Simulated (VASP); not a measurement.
Set up this calculation in VASP 6.6.1, as the native input.

```yaml
Task: single point
Functional: PBE
Potentials_or_basis: VASP PAW PBE potentials, release 64 (Rb_sv, Cd)
Cutoff: 520 eV
k_mesh: 10 × 10 × 10
Occupations: gaussian, width 0.1 eV
Spin: no spin polarisation
Dipole_correction: no
Further_INCAR_settings: ALGO = Fast; EDIFF = 1e-06; NBANDS = 30
```

The structure of RbCd3 lies in POSCAR:

```
RbCd3
1.0
    0.0000000000      3.6264425807      3.6264425807
    3.6264425807      0.0000000000      3.6264425807
    3.6264425807      3.6264425807      0.0000000000
Rb Cd
1 3
Direct
    0.0000000000      0.0000000000      0.0000000000
    0.2500000000      0.2500000000      0.2500000000
    0.7500000000      0.7500000000      0.7500000000
    0.5000000000      0.5000000000      0.5000000000
```

The cell comes from a database or a generator and needn't be the stable form of this composition.

The cell isn't the ideal one: Na replaced by Rb, lengths x 1.054, strained and moved within the space group.

The input as run:

INCAR

```
SYSTEM = RbCd3
PREC     = Accurate       ! precision mode
ENCUT    = 520            ! plane-wave cutoff, eV
EDIFF    = 1E-6           ! SCF threshold, eV
ISMEAR   = 0              ! smearing method
SIGMA    = 0.1            ! smearing width, eV
LREAL    = .FALSE.        ! projectors in reciprocal space
LASPH    = .TRUE.         ! aspherical terms in the spheres
NELM     = 80             ! most SCF steps
ALGO     = Fast           ! electronic algorithm
ISIF     = 2              ! what is computed and relaxed
LWAVE    = .FALSE.        ! write WAVECAR
LCHARG   = .FALSE.        ! write CHGCAR
GGA      = PE             ! functional
NBANDS   = 30             ! bands
```

KPOINTS

```
Automatic mesh
0
G
  10 10 10
  0 0 0
```

Potentials or basis: VASP PAW PBE potentials, release 64 (Rb_sv, Cd).

Launch:

```sh
$ cat potpaw_PBE.64/Rb_sv/POTCAR potpaw_PBE.64/Cd/POTCAR > POTCAR
$ mpirun -np 1 vasp_std > vasp.out
```

Results of the run:

The pressure is 10.0 GPa and the band gap on the k mesh is none (metal or under the smearing width).

It took 94 s on 1 thread of AMD EPYC 9R45 96-Core Processor (Zen 5), on a shared host, peak memory 0.28 GiB.
